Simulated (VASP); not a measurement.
# LaSb (Fm-3m) in VASP: notebook

LaSb is run at these levels: PBEsol; tasks: relaxation of cell and atoms, single point.

Everything below comes from runs of VASP 6.6.1. Logs are shortened: lines on timing, memory, paths and dates and some standing lists are left out, and cuts for length are marked.

## Step 1: The cell of the first run

Symmetry: Fm-3m, No. 225, cubic system. Conventional cell: a = 6.490 Å, b = 6.490 Å, c = 6.490 Å, α = 90.00°, β = 90.00°, γ = 90.00°. La (site symmetry m-3m) has 6 Sb at 3.25 Å within 4.3 Å. Sb (site symmetry m-3m) has 6 La at 3.25 Å within 4.3 Å.

## Step 2: Relaxation of cell and atoms, PBEsol

The input, INCAR:

```
  ALGO = Normal
  EDIFF = 1E-7
  EDIFFG = -0.001
  ENCUT = 500
  GGA = PS
  GGA_COMPAT = False
  IBRION = 2
  ISIF = 3
  ISMEAR = -1
  LASPH = True
  LCHARG = False
  LMAXMIX = 6
  LREAL = False
  LWAVE = False
  NELM = 200
  NELMIN = 4
  NSW = 100
  PREC = Accurate
  SIGMA = 0.1
```

The input, KPOINTS:

```
k-points
0
Gamma
  8 8 8
```

The input, POSCAR:

```
LaSb
1.0
    0.0000000000      3.2450000000      3.2450000000
    3.2450000000      0.0000000000      3.2450000000
    3.2450000000      3.2450000000      0.0000000000
La Sb
1 1
Direct
    0.0000000000      0.0000000000      0.0000000000
    0.5000000000      0.5000000000      0.5000000000
```

Potentials or basis: VASP PAW PBE potentials, release 64 (La, Sb).

Run with:

```bash
$ cat potpaw_PBE.64/La/POTCAR potpaw_PBE.64/Sb/POTCAR > POTCAR
$ mpirun -np 1 vasp_std > vasp.out
```

OUTCAR:

```text
EDIFF = 1E-7
   EDIFFG = -0.001
   ENCUT = 500
   GGA = PS
   IBRION = 2
   ISIF = 3
   ISMEAR = -1
   LASPH = True
   LREAL = False
   NELM = 200
   NELMIN = 4
   NSW = 100
   PREC = Accurate

 ion  position               nearest neighbor table
   1  0.000  0.000  0.000-   2 3.25   2 3.25   2 3.25   2 3.25   2 3.25   2 3.25
   2  0.500  0.500  0.500-   1 3.25   1 3.25   1 3.25   1 3.25   1 3.25   1 3.25

  LATTYP: Found a face centered cubic cell.
 ALAT       =     6.4900000000

  Lattice vectors:

 A1 = (   0.0000000000,   3.2450000000,   3.2450000000)
 A2 = (   3.2450000000,   0.0000000000,   3.2450000000)
 A3 = (   3.2450000000,   3.2450000000,   0.0000000000)

Analysis of symmetry for initial positions (statically):
=====================================================================
 Subroutine PRICEL returns:
 Original cell was already a primitive cell.

 Routine SETGRP: Setting up the symmetry group for a
 face centered cubic supercell.

 Subroutine GETGRP returns: Found 48 space group operations
 (whereof 48 operations were pure point group operations)
 out of a pool of 48 trial point group operations.

The static configuration has the point symmetry O_h .

Analysis of symmetry for dynamics (positions and initial velocities):
=====================================================================
 Subroutine PRICEL returns:
 Original cell was already a primitive cell.

 Routine SETGRP: Setting up the symmetry group for a
 face centered cubic supercell.

 Subroutine GETGRP returns: Found 48 space group operations
 (whereof 48 operations were pure point group operations)
 out of a pool of 48 trial point group operations.

The dynamic configuration has the point symmetry O_h .

 Subroutine INISYM returns: Found 48 space group operations
 (whereof 48 operations are pure point group operations),
 and found     1 'primitive' translations

----------------------------------------------------------------------------------------

                                     Primitive cell

  volume of cell :      68.3399

  direct lattice vectors                    reciprocal lattice vectors
     0.000000000  3.245000000  3.245000000    -0.154083205  0.154083205  0.154083205
     3.245000000  0.000000000  3.245000000     0.154083205 -0.154083205  0.154083205
     3.245000000  3.245000000  0.000000000     0.154083205  0.154083205 -0.154083205

  length of vectors
     4.589123010  4.589123010  4.589123010     0.266879940  0.266879940  0.266879940

  position of ions in fractional coordinates (direct lattice)
     0.000000000  0.000000000  0.000000000
     0.500000000  0.500000000  0.500000000

  ion indices of the primitive-cell ions
   primitive index   ion index
                 1           1
                 2           2

----------------------------------------------------------------------------------------

 KPOINTS: k-points

Automatic generation of k-mesh.
 Grid dimensions read from file:
 generate k-points for:    8    8    8

 Generating k-lattice:

  Cartesian coordinates                     Fractional coordinates (reciprocal lattice)
    -0.019260401  0.019260401  0.019260401     0.125000000  0.000000000  0.000000000
     0.019260401 -0.019260401  0.019260401     0.000000000  0.125000000  0.000000000
     0.019260401  0.019260401 -0.019260401     0.000000000  0.000000000  0.125000000

  Length of vectors
     0.033359992  0.033359992  0.033359992

  Shift w.r.t. Gamma in fractional coordinates (k-lattice)
     0.000000000  0.000000000  0.000000000

 Subroutine IBZKPT returns following result:
 ===========================================

 Found     29 irreducible k-points:

 Following reciprocal coordinates:
            Coordinates               Weight
  0.000000  0.000000  0.000000      1.000000
  0.125000  0.000000  0.000000      8.000000
  0.250000  0.000000  0.000000      8.000000
  0.375000  0.000000  0.000000      8.000000
  0.500000  0.000000  0.000000      4.000000
  0.125000  0.125000  0.000000      6.000000
[... 16 lines left out ...]
  0.500000  0.250000  0.125000     48.000000
 -0.375000  0.250000  0.125000     24.000000
 [... further k-points ...]
   k-points           NKPTS =     29   k-points in BZ     NKDIM =     29   number of bands    NBANDS=     12
   number of dos      NEDOS =    301   number of ions     NIONS =      2
   total plane-waves  NPLWV =  46656
   dimension x,y,z NGX =    36 NGY =   36 NGZ =   36
   dimension x,y,z NGXF=    72 NGYF=   72 NGZF=   72
   ions per type =               1   1
   NGX,Y,Z   is equivalent  to a cutoff of  13.04, 13.04, 13.04 a.u.
   NGXF,Y,Z  is equivalent  to a cutoff of  26.08, 26.08, 26.08 a.u.
 SYSTEM =  unknown system
   PREC   = accura    normal or accurate (medium, high low for compatibility)
   ISTART =      0    job   : 0-new  1-cont  2-samecut
   ICHARG =      2    charge: 1-file 2-atom 10-const
   ISPIN  =      1    spin polarized calculation?
   LNONCOLLINEAR =      F non collinear calculations
   LSORBIT =      F    spin-orbit coupling
   LASPH  =      T    aspherical Exc in radial PAW
   ENCUT  =  500.0 eV  36.75 Ry    6.06 a.u.   8.37  8.37  8.37*2*pi/ulx,y,z
   NELM   =    200;   NELMIN=  4; NELMDL= -5     # of ELM steps
   EDIFF  = 0.1E-06   stopping-criterion for ELM
   LREAL  =      F    real-space projection
   EDIFFG = -.1E-02   stopping-criterion for IOM
   NSW    =    100    number of steps for IOM
   IBRION =      2    ionic relax: 0-MD 1-quasi-New 2-CG
   NFREE  =      1    steps in history (QN), initial steepest desc. (CG)
   ISIF   =      3    stress and relaxation
   ISYM   =      2    0-nonsym 1-usesym 2-fastsym
   POTIM  = 0.5000    time-step for ionic-motion
   TEBEG  =    0.0;   TEEND  =   0.0 temperature during run
   PSTRESS=    0.0 pullay stress
   NELECT =      16.0000    total number of electrons
   NUPDOWN=      -1.0000    fix difference up-down
   EMIN   =  10.00;   EMAX   =-10.00  energy-range for DOS
   EFERMI =   0.00;   METHOD = LEGACY
   ISMEAR =    -1;   SIGMA  =   0.10  broadening in eV -4-tet -1-fermi 0-gaus
   EFERMI_NEDOS =   21; number of points for ismear=-14 and -15
   IALGO  =     38    algorithm
   IMIX   =      4    mixing-type and parameters
     AMIX     =   0.40;   BMIX     =  1.00
     AMIX_MAG =   1.60;   BMIX_MAG =  1.00
  volume/ion in A,a.u.               =      34.17       230.59
  Fermi-wavevector in a.u.,A,eV,Ry     =   1.008998  1.906729 13.851767  1.018076
  Thomas-Fermi vector in A             =   2.141899
   LORBIT       =      0    0 simple, 1 ext, 2 COOP (PROOUT), +10 PAW based schemes
   GGA     = PS    functional components
   LHFCALC =     F    Hartree Fock is set to
   AEXX    =    0.0000 exact exchange contribution
   IVDW    =     0    specifies the selected vdW correction
   LEPSILON=     F    determine dielectric tensor
   LRPA    =     F    only Hartree local field effects (RPA)
 conjugate gradient relaxation of ions
 non-spin polarized calculation
  energy-cutoff  :      500.00
  volume of cell :       68.34
 maximum number of plane-waves:      1807
 NGX is ok and might be reduce to    36
   NGX = 17   NGY = 17   NGZ = 17

--------------------------------------- Ionic step        1  -------------------------------------------

 number of electron      15.9999999 magnetization

 Free energy of the ion-electron system (eV)
  ---------------------------------------------------
  ext. energy  EPLUGINS =         0.00000000
  ---------------------------------------------------
  free energy    TOTEN  =       -12.41233690 eV

  energy without entropy =      -12.40107319  energy(sigma->0) =      -12.40670504

------------------------ aborting loop because EDIFF is reached ----------------------------------------

  FORCE on cell =-STRESS in cart. coord.  units (eV):
  Direction    XX          YY          ZZ          XY          YZ          ZX
  --------------------------------------------------------------------------------------
  -------------------------------------------------------------------------------------
  Total       -0.4206171     -0.4206171     -0.4206171     -0.0000000      0.0000000      0.0000000
  in kB       -9.8610552     -9.8610552     -9.8610552     -0.0000000      0.0000000      0.0000000
  external PRESSURE =      -9.8610552 kB  Pullay stress =       0.0000000 kB
[... 57 lines left out ...]
  energy  without entropy=      -12.4025384376  energy(sigma->0) =      -12.40834951

--------------------------------------- Ionic step        3  -------------------------------------------

 number of electron      15.9999999 magnetization

 Free energy of the ion-electron system (eV)
  ---------------------------------------------------
  ext. energy  EPLUGINS =         0.00000000
  ---------------------------------------------------
  free energy    TOTEN  =       -12.41612329 eV

  energy without entropy =      -12.40466129  energy(sigma->0) =      -12.41039229

 E-fermi :   6.7410     XC(G=0):  -9.6082

 val. band max:        6.6664375156   @ k =   0.1250   0.1250   0.0000
 cond. band min:       6.9801419391   @ k =   0.0000   0.0000   0.0000
 fundamental gap:      0.3137044236
 Fermi energy:         6.7410298736

 k-point     1 :       0.0000    0.0000    0.0000
  band No.  band energies     occupation
      1     -25.6923      2.00000
      2      -9.3152      2.00000
      3      -9.3152      2.00000
      4      -9.3152      2.00000
      5      -2.2597      2.00000
      6       6.9801      0.16770
      7       6.9801      0.16770
      8       6.9801      0.16770
      9       7.9815      0.00001
     10       7.9815      0.00001
     11       7.9815      0.00001
     12       8.7619      0.00000
[... 331 lines left out ...]
 k-point    24 :      -0.3750    0.2500    0.1250
  band No.  band energies     occupation
      1     -25.6681      2.00000
      2      -9.6210      2.00000
      3      -9.4177      2.00000
      4      -9.3618      2.00000
      5      -1.1278      2.00000
      6       4.0421      2.00000
      7       5.2228      2.00000
      8       5.3043      2.00000
      9       8.5695      0.00000
     10       8.7054      0.00000
     11       8.9725      0.00000
     12       9.0909      0.00000

 [... further k-points ...]

------------------------ aborting loop because EDIFF is reached ----------------------------------------

  FORCE on cell =-STRESS in cart. coord.  units (eV):
  Direction    XX          YY          ZZ          XY          YZ          ZX
  --------------------------------------------------------------------------------------
  -------------------------------------------------------------------------------------
  Total        0.0005393      0.0005393      0.0005393      0.0000000     -0.0000000      0.0000000
  in kB        0.0128713      0.0128713      0.0128713      0.0000000     -0.0000000      0.0000000
  external PRESSURE =       0.0128713 kB  Pullay stress =       0.0000000 kB
[... 17 lines left out ...]
  FREE ENERGIE OF THE ION-ELECTRON SYSTEM (eV)
  ---------------------------------------------------
  free  energy   TOTEN  =       -12.4161232868 eV

  energy  without entropy=      -12.4046612901  energy(sigma->0) =      -12.41039229

 reached required accuracy - stopping structural energy minimisation
```

Run time: 2.3 min. Hardware: 1 thread of Intel Xeon 8481C, shared host; peak memory 0.23 GiB.

Results:

```
Free energy                           : -12.4161 eV
Relaxed volume                        : 33.56 Å³/atom
Relaxed cell                          : a = 4.562 Å, b = 4.562 Å, c = 4.562 Å, α = 60.00°, β = 60.00°, γ = 60.00°
Space group after relaxing (to 0.1 Å) : Fm-3m (No. 225)
Energy gained by relaxing             : 1.9 meV/atom
Ionic steps                           : 3
Pressure after relaxing               : 0.0 GPa
Band gap on the k mesh                : zero (bands 8 and 9 overlap by 0.50 eV)
```

The path:
| step | energy change (eV) | largest force (eV/Å) | pressure (GPa) | volume (Å³) |
| --- | --- | --- | --- | --- |
| 1 | 0.0000 | 0.0000 | -0.99 | 68.34 |
| 2 | -0.0018 | 0.0000 | 0.75 | 66.28 |
| 3 | -0.0038 | 0.0000 | 0.00 | 67.13 |

Final structure:
```
La Sb
1.0
     0.00000    3.22573    3.22573
     3.22573    0.00000    3.22573
     3.22573    3.22573    0.00000
La Sb
1 1
Direct
  0.00000 0.00000 0.00000
  0.50000 0.50000 0.50000
```

Caveat: semilocal functionals underestimate gaps, and a narrow one can read as zero; the PAW data sets were made with another functional, which shifts forces and pressure a little; spin-orbit coupling is left out, which moves the levels of the heavy elements.

## Step 3: Single point, PBEsol

This run uses another cell than the first one, of 33.59 Å³/atom.

The input, INCAR:

```
SYSTEM = LaSb
PREC = Accurate ; ENCUT = 500
EDIFF = 1E-6 ; ISMEAR = -1
SIGMA = 0.1 ; LREAL = .False.
LASPH = .True. ; NELM = 200
ALGO = Normal ; ISIF = 2
LWAVE = .False. ; LCHARG = .False.
GGA = PS ; NBANDS = 15
GGA_COMPAT = .False. ; LMAXMIX = 6
```

The input, KPOINTS:

```
regular mesh
0
Gamma
  8 8 8
  0 0 0
```

The input, POSCAR:

```
LaSb
1.0
    0.0000000000      3.2264652212      3.2264652212
    3.2264652212      0.0000000000      3.2264652212
    3.2264652212      3.2264652212      0.0000000000
La Sb
1 1
Direct
    0.0000000000      0.0000000000      0.0000000000
    0.5000000000      0.5000000000      0.5000000000
```

Potentials or basis: VASP PAW PBE potentials, release 64 (La, Sb).

Run with:

```bash
$ cat potpaw_PBE.64/La/POTCAR potpaw_PBE.64/Sb/POTCAR > POTCAR
$ mpirun -np 1 vasp_std > vasp.out
```

Wall time 44 s (1 thread of Intel Xeon (Emerald Rapids), shared host); peak memory 0.23 GiB.

Results (log left out):

* Free energy: -12.4160 eV
* Pressure: 0.0 GPa
* Band gap on the k mesh: zero (bands 8 and 9 overlap by 0.50 eV)

Levels at points of the mesh, in eV from the Fermi level:
```
           k point  band 5  band 6  band 7  band 8  band 9  band 10  band 11  band 12
(0.00, 0.00, 0.00)   -9.00    0.24    0.24    0.24    1.24     1.24     1.24     1.99
(0.50, 0.00, 0.00)   -7.61   -3.30   -1.68   -1.68    1.92     2.19     2.19     2.40
(0.50, 0.50, 0.00)   -8.42   -1.51   -0.34   -0.26   -0.26     2.27     2.30     2.35
```

Caveat: semilocal functionals underestimate gaps, and a narrow one can read as zero; the PAW data sets were made with another functional, which shifts forces and pressure a little; spin-orbit coupling is left out, which moves the levels of the heavy elements.

## Step 4: Relaxation of cell and atoms, PBEsol

The input, INCAR:

```
ALGO = Normal
EDIFF = 1E-7
EDIFFG = -0.002
ENCUT = 500
GGA = PS
GGA_COMPAT = False
IBRION = 2
ISIF = 3
ISMEAR = -1
LASPH = True
LCHARG = False
LMAXMIX = 6
LREAL = False
LWAVE = False
NELM = 200
NELMIN = 4
NSW = 100
PREC = Accurate
SIGMA = 0.1
```

The input, KPOINTS:

```
k-points
0
Gamma
  8 8 8
```

The input, POSCAR:

```
LaSb
1.0
    0.0000000000      3.2450000000      3.2450000000
    3.2450000000      0.0000000000      3.2450000000
    3.2450000000      3.2450000000      0.0000000000
La Sb
1 1
Direct
    0.0000000000      0.0000000000      0.0000000000
    0.5000000000      0.5000000000      0.5000000000
```

Run with:

```bash
$ cat potpaw_PBE.64/La/POTCAR potpaw_PBE.64/Sb/POTCAR > POTCAR
$ mpirun -np 1 vasp_std > vasp.out
```

Run time: 1.7 min. Hardware: 1 thread of AMD EPYC (Zen 3), shared host; peak memory 0.2 GiB.

Results (log left out):

* Free energy: -12.4161 eV
* Relaxed volume: 33.56 Å³/atom
* Relaxed cell: a = 4.562 Å, b = 4.562 Å, c = 4.562 Å, α = 60.00°, β = 60.00°, γ = 60.00°
* Space group after relaxing (to 0.1 Å): Fm-3m (No. 225)
* Energy gained by relaxing: 1.9 meV/atom
* Ionic steps: 3
* Pressure after relaxing: 0.0 GPa
* Band gap on the k mesh: zero (bands 8 and 9 overlap by 0.50 eV)

The path:
```tsv
step	energy change (eV)	largest force (eV/Å)	pressure (GPa)	volume (Å³)
1	0.0000	0.0000	-0.99	68.34
2	-0.0018	0.0000	0.75	66.28
3	-0.0038	0.0000	0.00	67.13
```

Final structure:
```cif
data_structure
_symmetry_space_group_name_H-M 'P 1'
_symmetry_Int_Tables_number 1
_cell_length_a 4.5619
_cell_length_b 4.5619
_cell_length_c 4.5619
_cell_angle_alpha 60.000
_cell_angle_beta 60.000
_cell_angle_gamma 60.000
_cell_volume 67.13
loop_
_atom_site_label
_atom_site_type_symbol
_atom_site_fract_x
_atom_site_fract_y
_atom_site_fract_z
_atom_site_occupancy
La1 La 0.00000 0.00000 0.00000 1
Sb1 Sb 0.50000 0.50000 0.50000 1
```

Levels at points of the mesh, in eV from the Fermi level:
```
           k point  band 6  band 7  band 8  band 9  band 10  band 11
(0.00, 0.00, 0.00)    0.24    0.24    0.24    1.24     1.24     1.24
(0.50, 0.00, 0.00)   -3.30   -1.68   -1.68    1.92     2.20     2.20
(0.50, 0.50, 0.00)   -1.51   -0.34   -0.26   -0.26     2.27     2.30
```

Caveat: semilocal functionals underestimate gaps, and a narrow one can read as zero; the PAW data sets were made with another functional, which shifts forces and pressure a little; spin-orbit coupling is left out, which moves the levels of the heavy elements.

The gap in the log of VASP goes by the Fermi energy; the results here count the filled bands.